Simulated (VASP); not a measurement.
# VOs (P-6m2) in VASP: notebook

Runs on VOs. Level: r2SCAN. Tasks: single point.

Program: VASP 6.6.1. These are calculated values, not measurements. Logs are shortened: lines on timing, memory, paths and dates and some standing lists are left out, and cuts for length are marked.

## (1) The cell of the first run

Symmetry: P-6m2, No. 187, hexagonal system. Conventional cell: a = 2.628 Å, b = 2.628 Å, c = 4.049 Å, α = 90.00°, β = 90.00°, γ = 120.00°. Within 3.3 Å of V (site symmetry -6m2) lie 6 Os at 2.53 Å and 6 V at 2.63 Å. Within 3.3 Å of Os (site symmetry -6m2) lie 6 V at 2.53 Å and 6 Os at 2.63 Å.

## (2) Single point, r2SCAN (12.11 Å³/atom)

The input, POSCAR:

```
VOs
1.0
    2.6279178844      0.0000000000      0.0000000000
   -1.3139589422      2.2758436469      0.0000000000
    0.0000000000      0.0000000000      4.0492440192
V Os
1 1
Direct
    0.6666666667      0.3333333333      0.0000000000
    0.0000000000      0.0000000000      0.5000000000
```

The input, INCAR.step1:

```
  PREC = Accurate
  ENCUT = 660
  ISMEAR = -1
  SIGMA = 0.08
  LREAL = False
  LASPH = True
  NELM = 120
  NBANDS = 18
  GGA = PE
  ALGO = Normal
  EDIFF = 1E-5
  LWAVE = True
  LCHARG = False
  GGA_COMPAT = False
```

The input, INCAR.step2:

```
  PREC = Accurate
  ENCUT = 660
  EDIFF = 1E-6
  ISMEAR = -1
  SIGMA = 0.08
  LREAL = False
  LASPH = True
  NELM = 120
  ALGO = Normal
  ISIF = 2
  LWAVE = False
  LCHARG = True
  METAGGA = R2SCAN
  LMIXTAU = True
  LELF = True
  LVHAR = True
  NBANDS = 18
  ISTART = 1
  GGA_COMPAT = False
```

The input, KPOINTS:

```
regular mesh
0
Gamma
  12 12 7
```

Potentials or basis: VASP PAW PBE potentials, release 64 (V_sv, Os).

Command:

```bash
$ cat potpaw_PBE.64/V_sv/POTCAR potpaw_PBE.64/Os/POTCAR > POTCAR
$ cp INCAR.step1 INCAR
$ mpirun -np 1 vasp_std > vasp.out
$ cp INCAR.step2 INCAR
$ mpirun -np 1 vasp_std > vasp.out
```

OUTCAR:

```text
PREC = Accurate
   ENCUT = 660
   EDIFF = 1E-6
   ISMEAR = -1
   LREAL = False
   LASPH = True
   NELM = 120
   ISIF = 2
   METAGGA = R2SCAN
   ISTART = 1

 ion  position               nearest neighbor table
   1  0.667  0.333  0.000-   2 2.53   2 2.53   2 2.53   2 2.53   2 2.53   2 2.53
   2  0.000  0.000  0.500-   1 2.53   1 2.53   1 2.53   1 2.53   1 2.53   1 2.53

  LATTYP: Found a hexagonal cell.
 ALAT       =     2.6279178844
 C/A-ratio  =     1.5408563727

  Lattice vectors:

 A1 = (   2.6279178844,   0.0000000000,   0.0000000000)
 A2 = (  -1.3139589422,   2.2758436469,   0.0000000000)
 A3 = (   0.0000000000,   0.0000000000,   4.0492440192)

Analysis of symmetry for initial positions (statically):
=====================================================================
 Subroutine PRICEL returns:
 Original cell was already a primitive cell.

 Routine SETGRP: Setting up the symmetry group for a
 hexagonal supercell.

 Subroutine GETGRP returns: Found 12 space group operations
 (whereof 12 operations were pure point group operations)
 out of a pool of 24 trial point group operations.

The static configuration has the point symmetry D_3h.

Analysis of symmetry for dynamics (positions and initial velocities):
=====================================================================
 Subroutine PRICEL returns:
 Original cell was already a primitive cell.

 Routine SETGRP: Setting up the symmetry group for a
 hexagonal supercell.

 Subroutine GETGRP returns: Found 12 space group operations
 (whereof 12 operations were pure point group operations)
 out of a pool of 24 trial point group operations.

The dynamic configuration has the point symmetry D_3h.

 Subroutine INISYM returns: Found 12 space group operations
 (whereof 12 operations are pure point group operations),
 and found     1 'primitive' translations

----------------------------------------------------------------------------------------

                                     Primitive cell

  volume of cell :      24.2174

  direct lattice vectors                    reciprocal lattice vectors
     2.627917884  0.000000000  0.000000000     0.380529394  0.219698748  0.000000000
    -1.313958942  2.275843647  0.000000000     0.000000000  0.439397496  0.000000000
     0.000000000  0.000000000  4.049244019     0.000000000  0.000000000  0.246959678

  length of vectors
     2.627917884  2.627917884  4.049244019     0.439397496  0.439397496  0.246959678

  position of ions in fractional coordinates (direct lattice)
     0.666666667  0.333333333  0.000000000
     0.000000000  0.000000000  0.500000000

  ion indices of the primitive-cell ions
   primitive index   ion index
                 1           1
                 2           2

----------------------------------------------------------------------------------------

 KPOINTS: regular mesh

Automatic generation of k-mesh.
 Grid dimensions read from file:
 generate k-points for:   12   12    7

 Generating k-lattice:

  Cartesian coordinates                     Fractional coordinates (reciprocal lattice)
     0.031710783  0.018308229  0.000000000     0.083333333  0.000000000  0.000000000
     0.000000000  0.036616458  0.000000000     0.000000000  0.083333333  0.000000000
     0.000000000  0.000000000  0.035279954     0.000000000  0.000000000  0.142857143

  Length of vectors
     0.036616458  0.036616458  0.035279954

  Shift w.r.t. Gamma in fractional coordinates (k-lattice)
     0.000000000  0.000000000  0.000000000

 Subroutine IBZKPT returns following result:
 ===========================================

 Found     76 irreducible k-points:

 Following reciprocal coordinates:
            Coordinates               Weight
  0.000000  0.000000  0.000000      1.000000
  0.083333  0.000000  0.000000      6.000000
  0.166667  0.000000  0.000000      6.000000
  0.250000  0.000000  0.000000      6.000000
  0.333333  0.000000  0.000000      6.000000
  0.416667  0.000000  0.000000      6.000000
[... 16 lines left out ...]
  0.250000  0.000000  0.142857     12.000000
  0.333333  0.000000  0.142857     12.000000
 [... further k-points ...]
   k-points           NKPTS =     76   k-points in BZ     NKDIM =     76   number of bands    NBANDS=     18
   number of dos      NEDOS =    301   number of ions     NIONS =      2
   total plane-waves  NPLWV =  20736
   dimension x,y,z NGX =    24 NGY =   24 NGZ =   36
   dimension x,y,z NGXF=    48 NGYF=   48 NGZF=   72
   ions per type =               1   1
   NGX,Y,Z   is equivalent  to a cutoff of  15.18, 15.18, 14.78 a.u.
   NGXF,Y,Z  is equivalent  to a cutoff of  30.37, 30.37, 29.56 a.u.
 SYSTEM =  unknown system
   PREC   = accura    normal or accurate (medium, high low for compatibility)
   ISTART =      1    job   : 0-new  1-cont  2-samecut
   ICHARG =      0    charge: 1-file 2-atom 10-const
   ISPIN  =      1    spin polarized calculation?
   LNONCOLLINEAR =      F non collinear calculations
   LSORBIT =      F    spin-orbit coupling
   LASPH  =      T    aspherical Exc in radial PAW
   ENCUT  =  660.0 eV  48.51 Ry    6.96 a.u.   5.50  5.50  8.48*2*pi/ulx,y,z
   NELM   =    120;   NELMIN=  2; NELMDL=  0     # of ELM steps
   EDIFF  = 0.1E-05   stopping-criterion for ELM
   LREAL  =      F    real-space projection
   EDIFFG = 0.1E-04   stopping-criterion for IOM
   NSW    =      0    number of steps for IOM
   IBRION =     -1    ionic relax: 0-MD 1-quasi-New 2-CG
   NFREE  =      0    steps in history (QN), initial steepest desc. (CG)
   ISIF   =      2    stress and relaxation
   ISYM   =      2    0-nonsym 1-usesym 2-fastsym
   POTIM  = 0.5000    time-step for ionic-motion
   TEBEG  =    0.0;   TEEND  =   0.0 temperature during run
   PSTRESS=    0.0 pullay stress
   NELECT =      21.0000    total number of electrons
   NUPDOWN=      -1.0000    fix difference up-down
   EMIN   =  10.00;   EMAX   =-10.00  energy-range for DOS
   EFERMI =   0.00;   METHOD = LEGACY
   ISMEAR =    -1;   SIGMA  =   0.08  broadening in eV -4-tet -1-fermi 0-gaus
   EFERMI_NEDOS =   21; number of points for ismear=-14 and -15
   IALGO  =     38    algorithm
   IMIX   =      4    mixing-type and parameters
     AMIX     =   0.40;   BMIX     =  1.00
     AMIX_MAG =   1.60;   BMIX_MAG =  1.00
  volume/ion in A,a.u.               =      12.11        81.71
  Fermi-wavevector in a.u.,A,eV,Ry     =   1.561128  2.950104 33.159044  2.437121
  Thomas-Fermi vector in A             =   2.664239
   LORBIT       =      0    0 simple, 1 ext, 2 COOP (PROOUT), +10 PAW based schemes
   METAGGA = R2SCAN    functional components
   LHFCALC =     F    Hartree Fock is set to
   AEXX    =    0.0000 exact exchange contribution
   IVDW    =     0    specifies the selected vdW correction
   LEPSILON=     F    determine dielectric tensor
   LRPA    =     F    only Hartree local field effects (RPA)
 non-spin polarized calculation
  energy-cutoff  :      660.00
  volume of cell :       24.22
 maximum number of plane-waves:       956
 NGX is ok and might be reduce to    24
   NGX = 11   NGY = 11   NGZ = 17

 number of electron      20.9999999 magnetization

 Free energy of the ion-electron system (eV)
  ---------------------------------------------------
  ext. energy  EPLUGINS =         0.00000000
  ---------------------------------------------------
  free energy    TOTEN  =       -66.67249498 eV

  energy without entropy =      -66.61014976  energy(sigma->0) =      -66.64132237

 E-fermi :  11.2378     XC(G=0): -15.5263

 val. band max:       11.2348026915   @ k =   0.2500   0.2500   0.0000
 cond. band min:      11.2385749724   @ k =   0.2500   0.0000   0.2857
 fundamental gap:      0.0037722808
 Fermi energy:        11.2378426105

 k-point     1 :       0.0000    0.0000    0.0000
  band No.  band energies     occupation
      1     -55.2478      2.00000
      2     -28.0469      2.00000
      3     -27.5243      2.00000
      4     -27.5243      2.00000
      5       0.8870      2.00000
      6       4.5893      2.00000
[... 10 lines left out ...]
     17      23.6245      0.00000
     18      27.3223      0.00000

 k-point     2 :       0.0833    0.0000    0.0000
  band No.  band energies     occupation
      1     -55.2371      2.00000
      2     -28.0408      2.00000
      3     -27.5844      2.00000
      4     -27.5374      2.00000
      5       1.2219      2.00000
      6       4.8023      2.00000
[... 10 lines left out ...]
     17      23.5735      0.00000
     18      27.9414      0.00000

 k-point     3 :       0.1667    0.0000    0.0000
  band No.  band energies     occupation
      1     -55.2078      2.00000
      2     -28.0239      2.00000
      3     -27.7467      2.00000
      4     -27.5729      2.00000
      5       2.1381      2.00000
      6       5.3249      2.00000
[... 10 lines left out ...]
     17      23.3942      0.00000
     18      28.9311      0.00000

 k-point     4 :       0.2500    0.0000    0.0000
  band No.  band energies     occupation
      1     -55.1675      2.00000
      2     -28.0008      2.00000
      3     -27.9644      2.00000
      4     -27.6211      2.00000
      5       3.2983      2.00000
      6       5.6627      2.00000
[... 375 lines left out ...]
      4     -27.5734      2.00000
      5       2.3342      2.00000
      6       5.4507      2.00000
[... 10 lines left out ...]
     17      24.5083      0.00000
     18      28.7090      0.00000

 k-point    23 :       0.2500    0.0000    0.1429
  band No.  band energies     occupation
      1     -55.1668      2.00000
      2     -28.0074      2.00000
      3     -27.9605      2.00000
      4     -27.6218      2.00000
      5       3.4284      2.00000
      6       5.7812      2.00000
[... 10 lines left out ...]
     17      24.3799      0.00000
     18      27.4890      0.00000

 k-point    24 :       0.3333    0.0000    0.1429
  band No.  band energies     occupation
      1     -55.1267      2.00000
      2     -28.1755      2.00000
      3     -27.9780      2.00000
      4     -27.6698      2.00000
      5       3.9416      2.00000
      6       5.7516      2.00000
[... 10 lines left out ...]
     17      23.8504      0.00000
     18      25.6958      0.00000

 [... further k-points ...]

------------------------ aborting loop because EDIFF is reached ----------------------------------------

  FORCE on cell =-STRESS in cart. coord.  units (eV):
  Direction    XX          YY          ZZ          XY          YZ          ZX
  --------------------------------------------------------------------------------------
  -------------------------------------------------------------------------------------
  Total        7.9230781      7.9230781      7.8086879      0.0000000      0.0000000      0.0000000
  in kB      524.1750654    524.1750654    516.6072345      0.0000000      0.0000000      0.0000000
  external PRESSURE =     521.6524551 kB  Pullay stress =       0.0000000 kB

 VOLUME and BASIS-vectors are now :
 -----------------------------------------------------------------------------
  energy-cutoff  :      660.00
  volume of cell :       24.22
      direct lattice vectors                 reciprocal lattice vectors
     2.627917884  0.000000000  0.000000000     0.380529394  0.219698748  0.000000000
    -1.313958942  2.275843647  0.000000000     0.000000000  0.439397496  0.000000000
     0.000000000  0.000000000  4.049244019     0.000000000  0.000000000  0.246959678

 POSITION                                       TOTAL-FORCE (eV/Angst)
 -----------------------------------------------------------------------------------
      1.31396      0.75861      0.00000         0.000000      0.000000      0.000000
      0.00000      0.00000      2.02462        -0.000000     -0.000000      0.000000
 -----------------------------------------------------------------------------------
    total drift:                               -0.000000      0.000000      0.000000

  FREE ENERGIE OF THE ION-ELECTRON SYSTEM (eV)
  ---------------------------------------------------
  free  energy   TOTEN  =       -66.6724949840 eV

  energy  without entropy=      -66.6101497565  energy(sigma->0) =      -66.64132237
```

It took 2.1 min on 1 thread of Intel Xeon 8481C, shared host; peak memory 0.2 GiB.

What came out:

| Item | Value |
| --- | --- |
| Free energy | -66.6725 eV |
| Pressure | 52.2 GPa |
| Band gap on the k mesh | zero (an odd number of electrons rules out a gap without spin polarisation) |

Stress tensor (GPa, compression positive):
```
52.42  0.00  0.00
 0.00 52.42  0.00
 0.00  0.00 51.66
```

Caveat: the cell stands under pressure; the PAW data sets were made with another functional, which shifts forces and pressure a little; spin-orbit coupling is left out, which moves the levels of the heavy elements.

## (3) Single point, r2SCAN (9.29 Å³/atom)

This run uses another cell than the first one, of 9.29 Å³/atom.

The input, POSCAR:

```
VOs
1.0
    2.4059888957      0.0000000000      0.0000000000
   -1.2029944478      2.0836475049      0.0000000000
    0.0000000000      0.0000000000      3.7072833227
V Os
1 1
Direct
    0.6666666667      0.3333333333      0.0000000000
    0.0000000000      0.0000000000      0.5000000000
```

The input, INCAR.step1:

```
PREC = Accurate
ENCUT = 660
ISMEAR = -1
SIGMA = 0.08
LREAL = False
LASPH = True
NELM = 120
NBANDS = 18
GGA = PE
ALGO = Normal
EDIFF = 1E-5
LWAVE = True
LCHARG = False
GGA_COMPAT = False
```

The input, INCAR.step2:

```
PREC = Accurate
ENCUT = 660
EDIFF = 1E-6
ISMEAR = -1
SIGMA = 0.08
LREAL = False
LASPH = True
NELM = 120
ALGO = Normal
ISIF = 2
LWAVE = False
LCHARG = False
METAGGA = R2SCAN
LMIXTAU = True
NBANDS = 18
ISTART = 1
GGA_COMPAT = False
```

KPOINTS is that of step 2.

Potentials or basis: VASP PAW PBE potentials, release 64 (V_sv, Os).

Command:

```bash
$ cat potpaw_PBE.64/V_sv/POTCAR potpaw_PBE.64/Os/POTCAR > POTCAR
$ cp INCAR.step1 INCAR
$ mpirun -np 1 vasp_std > vasp.out
$ cp INCAR.step2 INCAR
$ mpirun -np 1 vasp_std > vasp.out
```

Run time: 1.8 min. Hardware: 1 thread of Intel Xeon 8481C, shared host; peak memory 0.18 GiB.

It converged, with:

| Quantity | Value |
| --- | --- |
| Free energy | -61.6740 eV |
| Pressure | 275.0 GPa |
| Band gap on the k mesh | zero (an odd number of electrons rules out a gap without spin polarisation) |

Stress tensor (GPa, compression positive):
```
275.31   0.00   0.00
  0.00 275.31   0.00
  0.00   0.00 274.44
```

Levels at points of the mesh, in eV from the Fermi level:
```
           k point  band 8  band 9  band 10  band 11  band 12  band 13  band 14  band 15
(0.00, 0.00, 0.00)   -3.99   -0.97    -0.40    -0.40     0.25     0.25     2.95     4.31
(0.50, 0.00, 0.00)   -3.42   -1.46    -0.52     0.35     4.70     5.66     5.98     7.95
```

Caveat: the cell stands under pressure; the PAW data sets were made with another functional, which shifts forces and pressure a little; spin-orbit coupling is left out, which moves the levels of the heavy elements.

The gap in the log of VASP goes by the Fermi energy; the results here count the filled bands.